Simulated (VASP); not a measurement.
# Y8Rh7 (a cell with a defect) in VASP: further runs

Runs on Y8Rh7 (a cell with a defect). Level: PBEsol. Tasks: single point.

Program: VASP 6.6.1. These are calculated values, not measurements. Logs are shortened: lines on timing, memory, paths and dates and some standing lists are left out, and cuts for length are marked.

### 1 The crystal as given

The cell holds a defect, 15 atoms: a = 6.842 Å, b = 6.842 Å, c = 6.842 Å, α = 90.00°, β = 90.00°, γ = 90.00°.

### 2 Single point, PBEsol

Contents of INCAR:

```
SYSTEM = Y8Rh7
ALGO     = Normal         ! electronic algorithm
EDIFF    = 1E-6           ! SCF threshold, eV
ENCUT    = 520            ! plane-wave cutoff, eV
GGA      = PS             ! functional
ISIF     = 2              ! what is computed and relaxed
ISMEAR   = -1             ! smearing method
LASPH    = .TRUE.         ! aspherical terms in the spheres
LCHARG   = .FALSE.        ! write CHGCAR
LREAL    = Auto         
LWAVE    = .FALSE.        ! write WAVECAR
NBANDS   = 110            ! bands
NELM     = 60             ! most SCF steps
PREC     = Accurate       ! precision mode
SIGMA    = 0.05           ! smearing width, eV
```

Contents of KPOINTS:

```
k-points
0
G
  2 2 2
  0 0 0
```

Contents of POSCAR:

```
Y8Rh7
1.0
    6.8416888400      0.0000000000      0.0000000000
    0.0000000000      6.8416888400      0.0000000000
    0.0000000000      0.0000000000      6.8416888400
Y Rh
8 7
Direct
    0.2432899302      0.2564131519      0.2568117377
    0.2484848463      0.2512192589      0.7536082275
    0.2493365366      0.7490666588      0.2390142315
    0.2505765813      0.7503167887      0.7358881875
    0.7506316233      0.2503671301      0.2390133545
    0.7493857321      0.2491329319      0.7358946187
    0.7566886073      0.7430184446      0.2568345391
    0.7514817058      0.7482279770      0.7536297134
   -0.0000156394     -0.0002765399     -0.0049112143
   -0.0000163702     -0.0002850173      0.5058015763
   -0.0000111084      0.4997147751     -0.0094008952
   -0.0000172472      0.4997247142      0.5116153455
    0.4999847377     -0.0002810710      0.4427174446
    0.4999804990      0.4997267604     -0.0049107758
    0.4999873686      0.4997187215      0.5057973376
```

Potentials or basis: VASP PAW PBE potentials, release 64 (Y_sv, Rh_pv).

Command:

```
$ cat potpaw_PBE.64/Y_sv/POTCAR potpaw_PBE.64/Rh_pv/POTCAR > POTCAR
$ mpirun -np 1 vasp_std > vasp.out
```

OUTCAR:

```text
SYSTEM = Y8Rh7
   EDIFF = 1E-6
   ENCUT = 520
   GGA = PS
   ISIF = 2
   ISMEAR = -1
   LASPH = .TRUE.
   LREAL = Auto
   NELM = 60
   PREC = Accurate

 ion  position               nearest neighbor table
   1  0.243  0.256  0.257-  13 2.79  12 2.93  15 2.96  10 2.96  11 2.98   9 3.01  14 3.01   3 3.37
                             5 3.37   2 3.40   2 3.44   5 3.47   3 3.47
   2  0.248  0.251  0.754-  11 2.90  12 2.92   9 2.93  14 2.93  10 2.95  15 2.95  13 3.23   1 3.40
                             4 3.42   6 3.42   6 3.43   4 3.43   1 3.44
   3  0.249  0.749  0.239-  13 2.80  14 2.94   9 2.94  11 2.95  15 3.03  10 3.03  12 3.05   7 3.37
                             1 3.37   4 3.40   4 3.44   1 3.47   7 3.47
   4  0.251  0.750  0.736-  12 2.87  10 2.89  15 2.89  11 2.99  14 3.00   9 3.00  13 3.14   3 3.40
                             8 3.42   2 3.42   2 3.43   8 3.43   3 3.44
   5  0.751  0.250  0.239-  13 2.80   9 2.94  14 2.94  11 2.95  15 3.03  10 3.03  12 3.05   7 3.37
                             1 3.37   6 3.40   6 3.44   1 3.47   7 3.47
   6  0.749  0.249  0.736-  12 2.87  15 2.89  10 2.89  11 2.99  14 3.00   9 3.00  13 3.14   5 3.40
                             8 3.42   2 3.42   2 3.43   8 3.43   5 3.44
   7  0.757  0.743  0.257-  13 2.79  12 2.93  10 2.96  15 2.96  11 2.98  14 3.01   9 3.01   3 3.37
                             5 3.37   8 3.40   8 3.44   5 3.47   3 3.47
   8  0.751  0.748  0.754-  11 2.90  12 2.92   9 2.93  14 2.93  10 2.95  15 2.95  13 3.23   7 3.40
                             6 3.42   4 3.42   6 3.43   4 3.43   7 3.44
   9  1.000  1.000  0.995-   8 2.93   2 2.93   5 2.94   3 2.94   4 3.00   6 3.00   1 3.01   7 3.01
[... 9 lines left out ...]
  14  0.500  0.500  0.995-   8 2.93   2 2.93   3 2.94   5 2.94   6 3.00   4 3.00   1 3.01   7 3.01
                            15 3.35
  15  0.500  0.500  0.506-   6 2.89   4 2.89   2 2.95   8 2.95   7 2.96   1 2.96   5 3.03   3 3.03
                            14 3.35

  LATTYP: Found a simple cubic cell.
 ALAT       =     6.8416888400

  Lattice vectors:

 A1 = (   6.8416888400,   0.0000000000,   0.0000000000)
 A2 = (   0.0000000000,   6.8416888400,   0.0000000000)
 A3 = (   0.0000000000,   0.0000000000,   6.8416888400)

Analysis of symmetry for initial positions (statically):
=====================================================================
 Subroutine PRICEL returns:
 Original cell was already a primitive cell.

 Routine SETGRP: Setting up the symmetry group for a
 simple cubic supercell.

 Subroutine GETGRP returns: Found  1 space group operations
 (whereof  1 operations were pure point group operations)
 out of a pool of 48 trial point group operations.

The static configuration has the point symmetry C_1 .

[... 142 lines left out ...]
  volume/ion in A,a.u.               =      21.35       144.08
  Fermi-wavevector in a.u.,A,eV,Ry     =   1.382815  2.613141 26.016736  1.912176
  Thomas-Fermi vector in A             =   2.507471
   LORBIT       =      0    0 simple, 1 ext, 2 COOP (PROOUT), +10 PAW based schemes
   GGA     = PS    functional components
   LHFCALC =     F    Hartree Fock is set to
   AEXX    =    0.0000 exact exchange contribution
   IVDW    =     0    specifies the selected vdW correction
   LEPSILON=     F    determine dielectric tensor
   LRPA    =     F    only Hartree local field effects (RPA)
 non-spin polarized calculation
  energy-cutoff  :      520.00
  volume of cell :      320.25
 maximum number of plane-waves:      8642
 NGX is ok and might be reduce to    54
   NGX = 25   NGY = 25   NGZ = 25

 number of electron     193.0000006 magnetization

 Free energy of the ion-electron system (eV)
  ---------------------------------------------------
  ext. energy  EPLUGINS =         0.00000000
  ---------------------------------------------------
  free energy    TOTEN  =      -120.48597263 eV

  energy without entropy =     -120.32189813  energy(sigma->0) =     -120.40393538

 E-fermi :   5.8002     XC(G=0): -11.3833

 val. band max:        5.7795474164   @ k =   0.5000   0.0000   0.5000
 cond. band min:       5.8093489355   @ k =   0.0000   0.0000   0.5000
 fundamental gap:      0.0298015192
 Fermi energy:         5.8002405852

 k-point     1 :       0.0000    0.0000    0.0000
  band No.  band energies     occupation
      1     -40.0879      2.00000
      2     -40.0744      2.00000
      3     -40.0687      2.00000
      4     -40.0451      2.00000
      5     -40.0429      2.00000
      6     -40.0428      2.00000
[... 877 lines left out ...]
    107       7.9526      0.00000
    108       7.9651      0.00000
 [bands above 108 left out]

------------------------ aborting loop because EDIFF is reached ----------------------------------------

  FORCE on cell =-STRESS in cart. coord.  units (eV):
  Direction    XX          YY          ZZ          XY          YZ          ZX
  --------------------------------------------------------------------------------------
  -------------------------------------------------------------------------------------
  Total       -2.8518024     -2.8596158     -5.2031057     -0.2014954      0.0015027      0.0004378
  in kB      -14.2672432    -14.3063323    -26.0305458     -1.0080586      0.0075177      0.0021904
  external PRESSURE =     -18.2013738 kB  Pullay stress =       0.0000000 kB

 VOLUME and BASIS-vectors are now :
 -----------------------------------------------------------------------------
  energy-cutoff  :      520.00
  volume of cell :      320.25
      direct lattice vectors                 reciprocal lattice vectors
     6.841688840  0.000000000  0.000000000     0.146162742  0.000000000  0.000000000
     0.000000000  6.841688840  0.000000000     0.000000000  0.146162742  0.000000000
     0.000000000  0.000000000  6.841688840     0.000000000  0.000000000  0.146162742

 POSITION                                       TOTAL-FORCE (eV/Angst)
 -----------------------------------------------------------------------------------
      1.66451      1.75430      1.75703         0.037913     -0.038504     -0.037311
      1.70006      1.71876      5.15595         0.006630     -0.006980     -0.114961
      1.70588      5.12488      1.63526         0.097116      0.097266     -0.046779
      1.71437      5.13343      5.03472        -0.020294     -0.020110     -0.086944
      5.13559      1.71293      1.63526        -0.096804     -0.097473     -0.046422
      5.12706      1.70449      5.03476         0.020336      0.019848     -0.087436
      5.17703      5.08350      1.75718        -0.038243      0.038136     -0.037725
      5.14140      5.11914      5.15610        -0.006650      0.006696     -0.114895
      6.84158      6.83980      6.80809         0.000001      0.000100     -0.027923
      6.84158      6.83974      3.46054         0.000060      0.000926     -0.112801
      6.84161      3.41889      6.77737        -0.000065     -0.001076      0.020240
      6.84157      3.41896      3.50031         0.000026      0.000794     -0.206258
      3.42074      6.83977      3.02893        -0.000049     -0.000289      1.039692
      3.42071      3.41897      6.80809         0.000051     -0.000230     -0.027897
      3.42076      3.41892      3.46051        -0.000028      0.000894     -0.112582
 -----------------------------------------------------------------------------------
    total drift:                               -0.000963      0.002752     -0.001974

  FREE ENERGIE OF THE ION-ELECTRON SYSTEM (eV)
  ---------------------------------------------------
  free  energy   TOTEN  =      -120.4859726312 eV

  energy  without entropy=     -120.3218981271  energy(sigma->0) =     -120.40393538
```

OSZICAR:

```text
N       E                     dE             d eps       ncg     rms          rms(c)
DAV:   1     0.187445085086E+04    0.18745E+04   -0.10886E+05  1864   0.182E+03
DAV:   2     0.110723454362E+02   -0.18634E+04   -0.18182E+04  1840   0.533E+02
DAV:   3    -0.114641477960E+03   -0.12571E+03   -0.12195E+03  2640   0.104E+02
DAV:   4    -0.125416680517E+03   -0.10775E+02   -0.10516E+02  2624   0.217E+01
[... 12 lines left out ...]
DAV:  17    -0.120486011383E+03    0.15701E-03   -0.52686E-04  2336   0.864E-02    0.934E-02
DAV:  18    -0.120485981088E+03    0.30295E-04   -0.14686E-04  2272   0.450E-02    0.345E-02
DAV:  19    -0.120485978534E+03    0.25544E-05   -0.75468E-05  2296   0.365E-02    0.262E-02
DAV:  20    -0.120485973049E+03    0.54848E-05   -0.12757E-05  1896   0.149E-02    0.105E-02
DAV:  21    -0.120485972631E+03    0.41759E-06   -0.32732E-06  1504   0.813E-03
   1 F= -.12048597E+03 E0= -.12040394E+03  d E =-.164075E+00
```

Run time: 10 min. Hardware: 1 thread of Intel Xeon 6975P-C (Granite Rapids), shared host; peak memory 0.5 GiB.

What came out:

```yaml
Free_energy: -120.4860 eV
Pressure: -1.8 GPa
Largest_force: 1.040 eV/Å
Band_gap_on_the_k_mesh: none (metal or under the smearing width)
```

Forces on the atoms (eV/Å):
```
Y    0.038 -0.039 -0.037
Y    0.007 -0.007 -0.115
Y    0.097  0.097 -0.047
Y   -0.020 -0.020 -0.087
Y   -0.097 -0.097 -0.046
Y    0.020  0.020 -0.087
Y   -0.038  0.038 -0.038
Y   -0.007  0.007 -0.115
Rh   0.000  0.000 -0.028
Rh   0.000  0.001 -0.113
Rh   0.000 -0.001  0.020
Rh   0.000  0.001 -0.206
Rh   0.000  0.000  1.040
Rh   0.000  0.000 -0.028
Rh   0.000  0.001 -0.113
```

Stress tensor (GPa, compression positive):
```
-1.43 -0.10  0.00
-0.10 -1.43  0.00
 0.00  0.00 -2.60
```

Levels at points of the mesh, in eV from the Fermi level:
```csv
k point,band 93,band 94,band 95,band 96,band 97,band 98,band 99,band 100
"(0.00, 0.00, 0.00)",-0.71,-0.59,-0.59,-0.05,0.01,0.19,0.35,0.36
"(0.50, 0.00, 0.00)",-0.35,-0.18,-0.08,-0.07,0.10,0.13,0.23,0.28
"(0.00, 0.50, 0.00)",-0.35,-0.18,-0.08,-0.07,0.10,0.13,0.23,0.28
"(0.00, 0.00, 0.50)",-0.25,-0.16,-0.15,-0.13,0.01,0.09,0.15,0.32
"(0.50, 0.50, 0.00)",-0.55,-0.29,-0.28,-0.20,-0.04,0.09,0.11,0.30
"(0.00, 0.50, 0.50)",-0.57,-0.27,-0.19,-0.14,-0.04,-0.02,0.06,0.21
"(0.50, 0.00, 0.50)",-0.57,-0.27,-0.19,-0.14,-0.04,-0.02,0.06,0.21
"(0.50, 0.50, 0.50)",-1.94,-1.86,-1.82,-1.36,0.83,0.89,1.93,2.00
```

Caveat: the k mesh is coarse (spacing up to 0.46 Å⁻¹), so the values aren't converged; the PAW data sets were made with another functional, which shifts forces and pressure a little.

### 3 Single point, PBEsol

Contents of INCAR:

```
PREC = Accurate
ENCUT = 520
EDIFF = 1E-7
ISMEAR = -1
SIGMA = 0.05
LREAL = Auto
LASPH = True
NELM = 100
ALGO = Fast
ISIF = 2
LWAVE = False
LCHARG = False
GGA = PS
NBANDS = 110
```

Contents of KPOINTS:

```
Automatic mesh
0
Gamma
  2 2 2
```

Contents of POSCAR:

```
Y8Rh7
1.0
    6.8416888400      0.0000000000      0.0000000000
    0.0000000000      6.8416888400      0.0000000000
    0.0000000000      0.0000000000      6.8416888400
Y Rh
8 7
Direct
    0.2314982509      0.2681751601      0.2684306526
    0.2686811755      0.2309817118      0.7687318326
    0.2687307247      0.7684745862      0.2312532822
    0.2312820763      0.7312524900      0.7315288837
    0.7311956327      0.2309654878      0.2312810531
    0.7684054512      0.2683363776      0.7315680554
    0.7684590929      0.7312448895      0.2686504813
    0.7310257916      0.7686058403      0.7689142437
   -0.0001017293     -0.0002737628      0.0000299634
   -0.0001173687     -0.0001278924      0.5000592807
   -0.0001150301      0.4997904874      0.0001144454
    0.0000005847      0.4996197693      0.4999631056
    0.4999218877     -0.0002780015      0.5000591345
    0.4999302190      0.4997660782      0.0000285017
    0.4998394519      0.4997929722      0.5000641041
```

Potentials or basis: VASP PAW PBE potentials, release 64 (Y_sv, Rh_pv).

Command:

```
$ cat potpaw_PBE.64/Y_sv/POTCAR potpaw_PBE.64/Rh_pv/POTCAR > POTCAR
$ mpirun -np 1 vasp_std > vasp.out
```

It took 12 min on 1 thread of Intel Xeon 6975P-C (Granite Rapids), shared host; peak memory 0.5 GiB.

It converged, with:

* Free energy: -120.8138 eV
* Pressure: -2.5 GPa
* Largest force: 0.014 eV/Å
* Band gap on the k mesh: none (metal or under the smearing width)

Forces in eV/Å, atoms in the order of the input:
```
Y    0.008 -0.007 -0.007
Y   -0.003  0.004 -0.003
Y   -0.003 -0.002  0.003
Y    0.009  0.009  0.008
Y    0.003  0.004  0.003
Y   -0.008 -0.007  0.007
Y   -0.008  0.008 -0.008
Y    0.003 -0.002 -0.003
Rh   0.000 -0.001  0.000
Rh   0.000  0.000  0.000
Rh   0.000 -0.001  0.000
Rh   0.000 -0.002  0.000
Rh   0.000 -0.001  0.000
Rh   0.000 -0.001  0.000
Rh  -0.001 -0.001  0.000
```

Levels at points of the mesh, in eV from the Fermi level:
```tsv
k point	band 93	band 94	band 95	band 96	band 97	band 98	band 99	band 100
(0.00, 0.00, 0.00)	-0.63	-0.62	-0.62	0.02	0.02	0.30	0.34	0.34
(0.50, 0.00, 0.00)	-0.25	-0.25	-0.25	-0.18	0.06	0.09	0.25	0.25
(0.00, 0.50, 0.00)	-0.25	-0.25	-0.25	-0.18	0.06	0.09	0.25	0.26
(0.00, 0.00, 0.50)	-0.25	-0.25	-0.25	-0.18	0.06	0.09	0.25	0.25
(0.50, 0.50, 0.00)	-0.62	-0.34	-0.34	-0.22	-0.16	0.13	0.13	0.30
(0.00, 0.50, 0.50)	-0.62	-0.34	-0.34	-0.22	-0.16	0.13	0.13	0.30
(0.50, 0.00, 0.50)	-0.62	-0.34	-0.34	-0.22	-0.16	0.13	0.13	0.30
(0.50, 0.50, 0.50)	-2.04	-2.04	-2.03	-1.51	0.83	0.83	1.72	1.73
```

Caveat: the k mesh is coarse (spacing up to 0.46 Å⁻¹), so the values aren't converged; the PAW data sets were made with another functional, which shifts forces and pressure a little.
